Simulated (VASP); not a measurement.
# Vibrations of ZrSe2: a test of the settings, part 2 of 3

How far do the zone-centre frequencies of ZrSe2 depend on the numerical settings? The starting structure is a computed structure from the Materials Project.

VASP 6.6.1.

## Step 2: Reference modes (continued)

Level of this step: LDA; plane waves and PAW (Zr_sv, Se) (VASP).

From OUTCAR (step 2):

```text
ion  position               nearest neighbor table
   1  0.000  0.000  0.000-   2 2.66   3 2.66   2 2.66   3 2.66   3 2.66   2 2.66
   2  0.333  0.667  0.266-   1 2.66   1 2.66   1 2.66
   3  0.667  0.333  0.734-   1 2.66   1 2.66   1 2.66

  LATTYP: Found a hexagonal cell.
 ALAT       =     3.6975232971
 C/A-ratio  =     1.6089422236

 Subroutine GETGRP returns: Found 12 space group operations
 (whereof 12 operations were pure point group operations)

The static configuration has the point symmetry D_3d.

 Found     72 irreducible k-points:

   k-points           NKPTS =     72   k-points in BZ     NKDIM =     72   number of bands    NBANDS=     18

   dimension x,y,z NGX =    28 NGY =   28 NGZ =   42
   dimension x,y,z NGXF=    56 NGYF=   56 NGZF=   84

   ENCUT  =  450.0 eV  33.07 Ry    5.75 a.u.   6.40  6.40 10.29*2*pi/ulx,y,z

   NELECT =      24.0000    total number of electrons

 k-points in reciprocal lattice and weights: Automatic mesh
   0.00000000  0.00000000  0.00000000       0.002
   0.10000000  0.00000000  0.00000000       0.010
   0.20000000  0.00000000  0.00000000       0.010
   0.30000000  0.00000000  0.00000000       0.010
   0.40000000  0.00000000  0.00000000       0.010
   0.50000000  0.00000000  0.00000000       0.005
   0.10000000  0.10000000  0.00000000       0.010
   0.20000000  0.10000000  0.00000000       0.020
   0.30000000  0.10000000  0.00000000       0.020
[...]
0.40000000  0.20000000  0.50000000       0.010
   0.30000000  0.30000000  0.50000000       0.010

 average (electrostatic) potential at core
       1 -78.7118       2 -58.6696       3 -58.6696

  Total       -0.0023766     -0.0023766     -0.0016113     -0.0000000      0.0000000      0.0000000
  in kB       -0.0540584     -0.0540584     -0.0366509     -0.0000000      0.0000000      0.0000000
  external PRESSURE =      -0.0482559 kB  Pullay stress =       0.0000000 kB

  energy-cutoff  :      450.00
  volume of cell :       70.44
      direct lattice vectors                 reciprocal lattice vectors
     3.697523297  0.000000000  0.000000000     0.270451305  0.156145134  0.000000000
    -1.848761649  3.202149106  0.000000000     0.000000000  0.312290267  0.000000000
     0.000000000  0.000000000  5.949101355     0.000000000  0.000000000  0.168092614

 POSITION                                       TOTAL-FORCE (eV/Angst)
 -----------------------------------------------------------------------------------
      0.00000      0.00000      0.00000        -0.000000      0.000000      0.000000
     -0.00000      2.13477      1.58514        -0.000000      0.000000      0.000463
      1.84876      1.06738      4.36397         0.000000     -0.000000     -0.000463
 -----------------------------------------------------------------------------------
    total drift:                               -0.000000     -0.000000      0.000000

 MACROSCOPIC STATIC DIELECTRIC TENSOR (including local field effects in DFT)
 ------------------------------------------------------
           1.000000     0.000000     0.000000
           0.000000     1.000000     0.000000
           0.000000     0.000000     1.000000
 ------------------------------------------------------

 PIEZOELECTRIC TENSOR (including local field effects)  for field in x, y, z        (C/m^2)
          XX          YY          ZZ          XY          YZ          ZX
  --------------------------------------------------------------------------------
  x     0.00000     0.00000     0.00000     0.00000     0.00000     0.00000
  y     0.00000     0.00000     0.00000     0.00000     0.00000     0.00000
  z     0.00000     0.00000     0.00000     0.00000     0.00000     0.00000

 BORN EFFECTIVE CHARGES (including local field effects) (in |e|, cummulative output)
 ---------------------------------------------------------------------------------
 ion    1
    1     3.02294     0.00000     0.00000
    2     0.00000     3.02294     0.00000
    3     0.00000     0.00000     3.02294
 ion    2
    1    -1.51147    -0.00000     0.00000
    2    -0.00000    -1.51147     0.00000
    3     0.00000     0.00000    -1.51147
 ion    3
    1    -1.51147    -0.00000     0.00000
    2    -0.00000    -1.51147     0.00000
    3     0.00000     0.00000    -1.51147

 Eigenvectors and eigenvalues of the dynamical matrix
 ----------------------------------------------------

   1 f  =    7.568374 THz    47.553493 2PiTHz  252.453767 cm-1    31.300264 meV
             X         Y         Z           dx          dy          dz
      0.000000  0.000000  0.000000     0.000000   -0.000000   -0.796076
     -0.000000  2.134766  1.585136     0.000000   -0.000000    0.427939
      1.848762  1.067383  4.363965    -0.000000    0.000000    0.427939

   2 f  =    5.851968 THz    36.768997 2PiTHz  195.200628 cm-1    24.201783 meV
             X         Y         Z           dx          dy          dz
      0.000000  0.000000  0.000000     0.000000   -0.000000   -0.000000
     -0.000000  2.134766  1.585136     0.000000   -0.000000    0.707107
      1.848762  1.067383  4.363965    -0.000000    0.000000   -0.707107

   3 f  =    4.395385 THz    27.617019 2PiTHz  146.614264 cm-1    18.177844 meV
             X         Y         Z           dx          dy          dz
      0.000000  0.000000  0.000000    -0.000000    0.000000   -0.000000
     -0.000000  2.134766  1.585136    -0.675731   -0.208296    0.000000
      1.848762  1.067383  4.363965     0.675731    0.208296   -0.000000

   4 f  =    4.395385 THz    27.617019 2PiTHz  146.614264 cm-1    18.177844 meV
             X         Y         Z           dx          dy          dz
      0.000000  0.000000  0.000000     0.000000   -0.000000   -0.000000
     -0.000000  2.134766  1.585136    -0.208296    0.675731    0.000000
      1.848762  1.067383  4.363965     0.208296   -0.675731   -0.000000

   5 f  =    3.469744 THz    21.801044 2PiTHz  115.738199 cm-1    14.349701 meV
             X         Y         Z           dx          dy          dz
      0.000000  0.000000  0.000000    -0.765859   -0.236080   -0.000000
     -0.000000  2.134766  1.585136     0.404156    0.124583    0.000000
      1.848762  1.067383  4.363965     0.404156    0.124583   -0.000000

   6 f  =    3.469744 THz    21.801044 2PiTHz  115.738199 cm-1    14.349701 meV
             X         Y         Z           dx          dy          dz
      0.000000  0.000000  0.000000    -0.236080    0.765859   -0.000000
     -0.000000  2.134766  1.585136     0.124583   -0.404156    0.000000
      1.848762  1.067383  4.363965     0.124583   -0.404156   -0.000000

   7 f/i=    0.000892 THz     0.005605 2PiTHz    0.029756 cm-1     0.003689 meV
             X         Y         Z           dx          dy          dz
      0.000000  0.000000  0.000000    -0.000000   -0.000000    0.605197
     -0.000000  2.134766  1.585136    -0.000000   -0.000000    0.562911
      1.848762  1.067383  4.363965    -0.000000   -0.000000    0.562911

   8 f/i=    0.030413 THz     0.191091 2PiTHz    1.014468 cm-1     0.125778 meV
             X         Y         Z           dx          dy          dz
      0.000000  0.000000  0.000000     0.188103   -0.567753    0.000000
     -0.000000  2.134766  1.585136     0.178224   -0.537934    0.000000
      1.848762  1.067383  4.363965     0.178224   -0.537934    0.000000

   9 f/i=    0.030413 THz     0.191091 2PiTHz    1.014468 cm-1     0.125778 meV
             X         Y         Z           dx          dy          dz
      0.000000  0.000000  0.000000    -0.567753   -0.188103   -0.000000
     -0.000000  2.134766  1.585136    -0.537934   -0.178224   -0.000000
      1.848762  1.067383  4.363965    -0.537934   -0.178224   -0.000000

 MACROSCOPIC STATIC DIELECTRIC TENSOR IONIC CONTRIBUTION
 ------------------------------------------------------
           8.231607     0.000000     0.000000
           0.000000     8.231607    -0.000000
           0.000000    -0.000000     1.732328
 ------------------------------------------------------

 ELASTIC MODULI CONTR FROM IONIC RELAXATION (kBar)
 Direction    XX          YY          ZZ          XY          YZ          ZX
 --------------------------------------------------------------------------------
 XX        -447.8317   -256.2395   -566.3810     -0.0000    255.4134      0.0000
 YY        -256.2395   -447.8317   -566.3810     -0.0000   -255.4134     -0.0000
 ZZ        -566.3810   -566.3810   -911.2358     -0.0000     -0.0000     -0.0000
 XY          -0.0000     -0.0000     -0.0000    -95.7961     -0.0000    232.1653
 YZ         255.4134   -255.4134     -0.0000     -0.0000   -680.9881     -0.0000
 ZX           0.0000     -0.0000     -0.0000    232.1653     -0.0000   -562.6611
 --------------------------------------------------------------------------------

 PIEZOELECTRIC TENSOR IONIC CONTR  for field in x, y, z        (C/m^2)
          XX          YY          ZZ          XY          YZ          ZX
  --------------------------------------------------------------------------------
  x    -0.00000     0.00000    -0.00000    -0.00000     0.00000     0.00000
  y    -0.00000    -0.00000    -0.00000     0.00000     0.00000    -0.00000
  z     0.00000     0.00000     0.00000     0.00000    -0.00000    -0.00000
```

The dielectric tensor of 1.00 in OUTCAR stands for a response that wasn't computed and is no result.

Energies printed during the response cycles are not total energies of the cell.

Reference: the zone-centre modes are A2u 252.5, A1g 195.2, Eg 146.6, Eu 115.7 cm⁻¹.

## Step 3: Modes with a 5×5×3 mesh

Against step 2 the input has a 5×5×3 mesh.

INCAR

```
SYSTEM = ZrSe2
PREC = Accurate
ENCUT = 450
EDIFF = 1E-08
NELM = 100
ISMEAR = 0
SIGMA = 0.03
LREAL = .FALSE.
ALGO = Normal
GGA = CA
NBANDS = 18
LASPH = .TRUE.
LORBIT = 11
LWAVE = .FALSE.
LCHARG = .FALSE.
KPAR = 4
IBRION = 8
LEPSILON = .TRUE.
LPEAD = .TRUE.
ISIF = 2
```

POSCAR

```
ZrSe2
1.0
    3.6975232971      0.0000000000      0.0000000000
   -1.8487616485      3.2021491063      0.0000000000
    0.0000000000      0.0000000000      5.9491013554
Zr Se
1 2
Direct
    0.0000000000      0.0000000000      0.0000000000
    0.3333333333      0.6666666667      0.2664496670
    0.6666666667      0.3333333333      0.7335503330
```

KPOINTS

```
Automatic mesh
0
Gamma
5 5 3
0 0 0
```

Potentials, in the order of the species: Zr_sv and Se (LDA family, release 64).

On the command line:

```console
$ mpirun -np 4 vasp_std
```

The log of the run:

```text
[... set-up lines as in an earlier step ...]
 entering main loop
       N       E                     dE             d eps       ncg     rms          rms(c)
DAV:   1     0.144290397798E+03    0.14429E+03   -0.10868E+04   432   0.109E+03
DAV:   2    -0.145090293387E+02   -0.15880E+03   -0.15659E+03   524   0.267E+02
DAV:   3    -0.229863952477E+02   -0.84774E+01   -0.84266E+01   750   0.544E+01
DAV:   4    -0.231050018350E+02   -0.11861E+00   -0.11842E+00   562   0.636E+00
[...]
DAV:  14    -0.215969693106E+02   -0.14589E-07   -0.59819E-07   638   0.401E-03    0.160E-03
DAV:  15    -0.215969693015E+02    0.91072E-08   -0.10021E-07   494   0.159E-03    0.421E-04
DAV:  16    -0.215969693011E+02    0.37312E-09   -0.10815E-08   286   0.651E-04
   1 F= -.21596969E+02 E0= -.21596451E+02  d E =-.103720E-02
 Linear response reoptimize wavefunctions to high precision
DAV:   1    -0.215969693015E+02   -0.37198E-09   -0.74892E-10   382   0.188E-04
DAV:   2    -0.215969693015E+02   -0.10004E-10   -0.93472E-11   278   0.630E-05
 Linear response to external field (no local field effect), progress :
[...]
RMM:  17    -0.815512509037E-01   -0.15656E-08   -0.83388E-09  3398   0.208E-05    0.144E-06
 first order change of Fermi-energy   0.17287E-04
 force on displaced ion       2 direction 1 :  -2.940   0.000   0.001
 Born effective charge ion    2 direction 1 :   7.131   0.000   0.000
 Linear response progress:
  Degree of freedom:   4/  4
       N       E                     dE             d eps       ncg     rms          rms(c)
RMM:   1    -0.108115410852E+00   -0.10812E+00   -0.15003E-02  1066   0.133E+00
RMM:   2    -0.997914767697E-01    0.83239E-02   -0.53073E-03   813   0.363E-01    0.172E-01
RMM:   3    -0.999688538878E-01   -0.17738E-03   -0.88560E-04   878   0.118E-01    0.109E-01
RMM:   4    -0.100179772242E+00   -0.21092E-03   -0.22161E-04   904   0.602E-02    0.385E-02
[...]
RMM:  14    -0.100239437251E+00    0.14396E-07    0.45207E-08  1048   0.772E-05    0.670E-06
RMM:  15    -0.100239450700E+00   -0.13449E-07    0.36221E-08  1058   0.489E-05    0.409E-06
RMM:  16    -0.100239458127E+00   -0.74271E-08    0.11272E-08  1067   0.325E-05    0.889E-07
 first order change of Fermi-energy  -0.29415E+00
 force on displaced ion       2 direction 3 :   0.000   0.000  -8.658
 Born effective charge ion    2 direction 3 :   0.000   0.000   7.131
 Born effective charges drift removed
 Linear response finished
```

Run time: 93 s. Hardware: 4 MPI ranks of AMD EPYC 7R43, shared host; peak memory 0.93 GiB; 6.2 min of CPU time.

Parts of OUTCAR (step 3):

```text
  Total        0.2500106      0.2500106     -0.1740714      0.0000000      0.0000000      0.0000000
  in kB        5.6867644      5.6867644     -3.9594435      0.0000000      0.0000000      0.0000000
  external PRESSURE =       2.4713618 kB  Pullay stress =       0.0000000 kB

 POSITION                                       TOTAL-FORCE (eV/Angst)
 -----------------------------------------------------------------------------------
      0.00000      0.00000      0.00000        -0.000000      0.000000      0.000000
     -0.00000      2.13477      1.58514        -0.000000     -0.000000     -0.006176
      1.84876      1.06738      4.36397         0.000000      0.000000      0.006176
 -----------------------------------------------------------------------------------
    total drift:                               -0.000000     -0.000000      0.000000

 MACROSCOPIC STATIC DIELECTRIC TENSOR IONIC CONTRIBUTION
 ------------------------------------------------------
          25.921027     0.000000    -0.000000
           0.000000    25.921027     0.000000
          -0.000000     0.000000     1.695207
 ------------------------------------------------------

[... 2 parts as in an earlier step ...]

[... 1 further part left out ...]
```

The dielectric tensor of 1.00 in OUTCAR stands for a response that wasn't computed and is no result.

With a 5×5×3 mesh the modes are A2u 255.0, A1g 189.3, Eg 137.2, Eu 65.1 cm⁻¹; the largest shift is -50.6 cm⁻¹, in Eu, from the reference.

## Step 4: Modes with a cutoff of 230 eV

Against step 2 the input has ENCUT = 230.

Changes to INCAR since step 3:

```diff
@@ -2,3 +2,3 @@
 PREC = Accurate
-ENCUT = 450
+ENCUT = 230
 EDIFF = 1E-08
```

POSCAR is that of step 3.

KPOINTS

```
Automatic mesh
0
Gamma
10 10 6
0 0 0
```

On the command line:

```console
$ mpirun -np 4 vasp_std
```

The log of the run:

```text
[... set-up lines as in an earlier step ...]
 entering main loop
       N       E                     dE             d eps       ncg     rms          rms(c)
DAV:   1     0.777151386594E+02    0.77715E+02   -0.78071E+03  2888   0.669E+02
DAV:   2    -0.192337953492E+02   -0.96949E+02   -0.95159E+02  3432   0.195E+02
DAV:   3    -0.230504840644E+02   -0.38167E+01   -0.38000E+01  3788   0.339E+01
DAV:   4    -0.231185942294E+02   -0.68110E-01   -0.68058E-01  3618   0.439E+00
[...]
DAV:  15    -0.216413636553E+02   -0.92037E-07   -0.14425E-08  1790   0.915E-04    0.191E-04
DAV:  16    -0.216413636192E+02    0.36083E-07   -0.19789E-09  1674   0.269E-04    0.782E-05
DAV:  17    -0.216413636152E+02    0.39959E-08   -0.25169E-10  1604   0.106E-04
   1 F= -.21641364E+02 E0= -.21641264E+02  d E =-.199754E-03
 Linear response reoptimize wavefunctions to high precision
DAV:   1    -0.216413636174E+02   -0.21814E-08   -0.74954E-11  1642   0.537E-05
DAV:   2    -0.216413636174E+02    0.31378E-10   -0.21544E-11  1580   0.241E-05
 Linear response to external field (no local field effect), progress :
[...]
RMM:  16    -0.803496721307E-01    0.23849E-09   -0.45629E-08 28650   0.645E-05    0.235E-06
 first order change of Fermi-energy  -0.42568E-04
 force on displaced ion       2 direction 1 :  -3.822   0.000   0.000
 Born effective charge ion    2 direction 1 :   7.131   0.000   0.000
 Linear response progress:
  Degree of freedom:   4/  4
       N       E                     dE             d eps       ncg     rms          rms(c)
RMM:   1    -0.106536414734E+00   -0.10654E+00   -0.58269E-03  6464   0.132E+00
RMM:   2    -0.990457501214E-01    0.74907E-02   -0.51351E-03  5023   0.331E-01    0.174E-01
RMM:   3    -0.992079356786E-01   -0.16219E-03   -0.79063E-04  5332   0.114E-01    0.116E-01
RMM:   4    -0.993453977397E-01   -0.13746E-03   -0.22761E-04  5626   0.585E-02    0.461E-02
[...]
RMM:  14    -0.994194801546E-01    0.68360E-08    0.18136E-07  6569   0.115E-04    0.590E-06
RMM:  15    -0.994194984935E-01   -0.18339E-07    0.56405E-08  6432   0.919E-05    0.377E-06
RMM:  16    -0.994195000633E-01   -0.15698E-08    0.92730E-08  6682   0.772E-05    0.133E-06
 first order change of Fermi-energy   0.27850E+00
 force on displaced ion       2 direction 3 :   0.000  -0.000  -8.888
 Born effective charge ion    2 direction 3 :   0.000   0.000   7.131
 Born effective charges drift removed
 Linear response finished
```

Wall time 2.4 min (4 MPI ranks); peak memory 1.4 GiB.

Parts of OUTCAR (step 4):

```text
  Total       -0.4007556     -0.4007556     -0.4009156     -0.0000000      0.0000000      0.0000000
  in kB       -9.1156220     -9.1156220     -9.1192627     -0.0000000      0.0000000      0.0000000
  external PRESSURE =      -9.1168356 kB  Pullay stress =       0.0000000 kB

 POSITION                                       TOTAL-FORCE (eV/Angst)
 -----------------------------------------------------------------------------------
      0.00000      0.00000      0.00000        -0.000000      0.000000     -0.000000
     -0.00000      2.13477      1.58514         0.000000      0.000000      0.020284
      1.84876      1.06738      4.36397         0.000000     -0.000000     -0.020284
 -----------------------------------------------------------------------------------
    total drift:                                0.000000     -0.000000      0.000000

 MACROSCOPIC STATIC DIELECTRIC TENSOR IONIC CONTRIBUTION
 ------------------------------------------------------
           8.100738     0.000000    -0.000000
           0.000000     8.100738    -0.000000
          -0.000000    -0.000000     1.729281
 ------------------------------------------------------

[... 2 parts as in an earlier step ...]

[... 1 further part left out ...]
```

The dielectric tensor of 1.00 in OUTCAR stands for a response that wasn't computed and is no result.

With a cutoff of 230 eV the modes are A2u 252.5, A1g 194.8, Eg 146.5, Eu 116.6 cm⁻¹; the largest shift is +0.9 cm⁻¹, in Eu, from the reference.

(Part 2 of 3 ends here.)

[Lines on the potential files, build, host, timing and source positions are cut from VASP's logs without a mark.]

[Logs are printed without paths, hosts, clocks, repeated set-up lines and the standing remarks that a program may print on its own settings, such as how far it seeks lower states.]

[Hosts, paths, dates, database ids (printed as entryN), source tags and the programs' standing remarks are cut or masked in the printed files.]
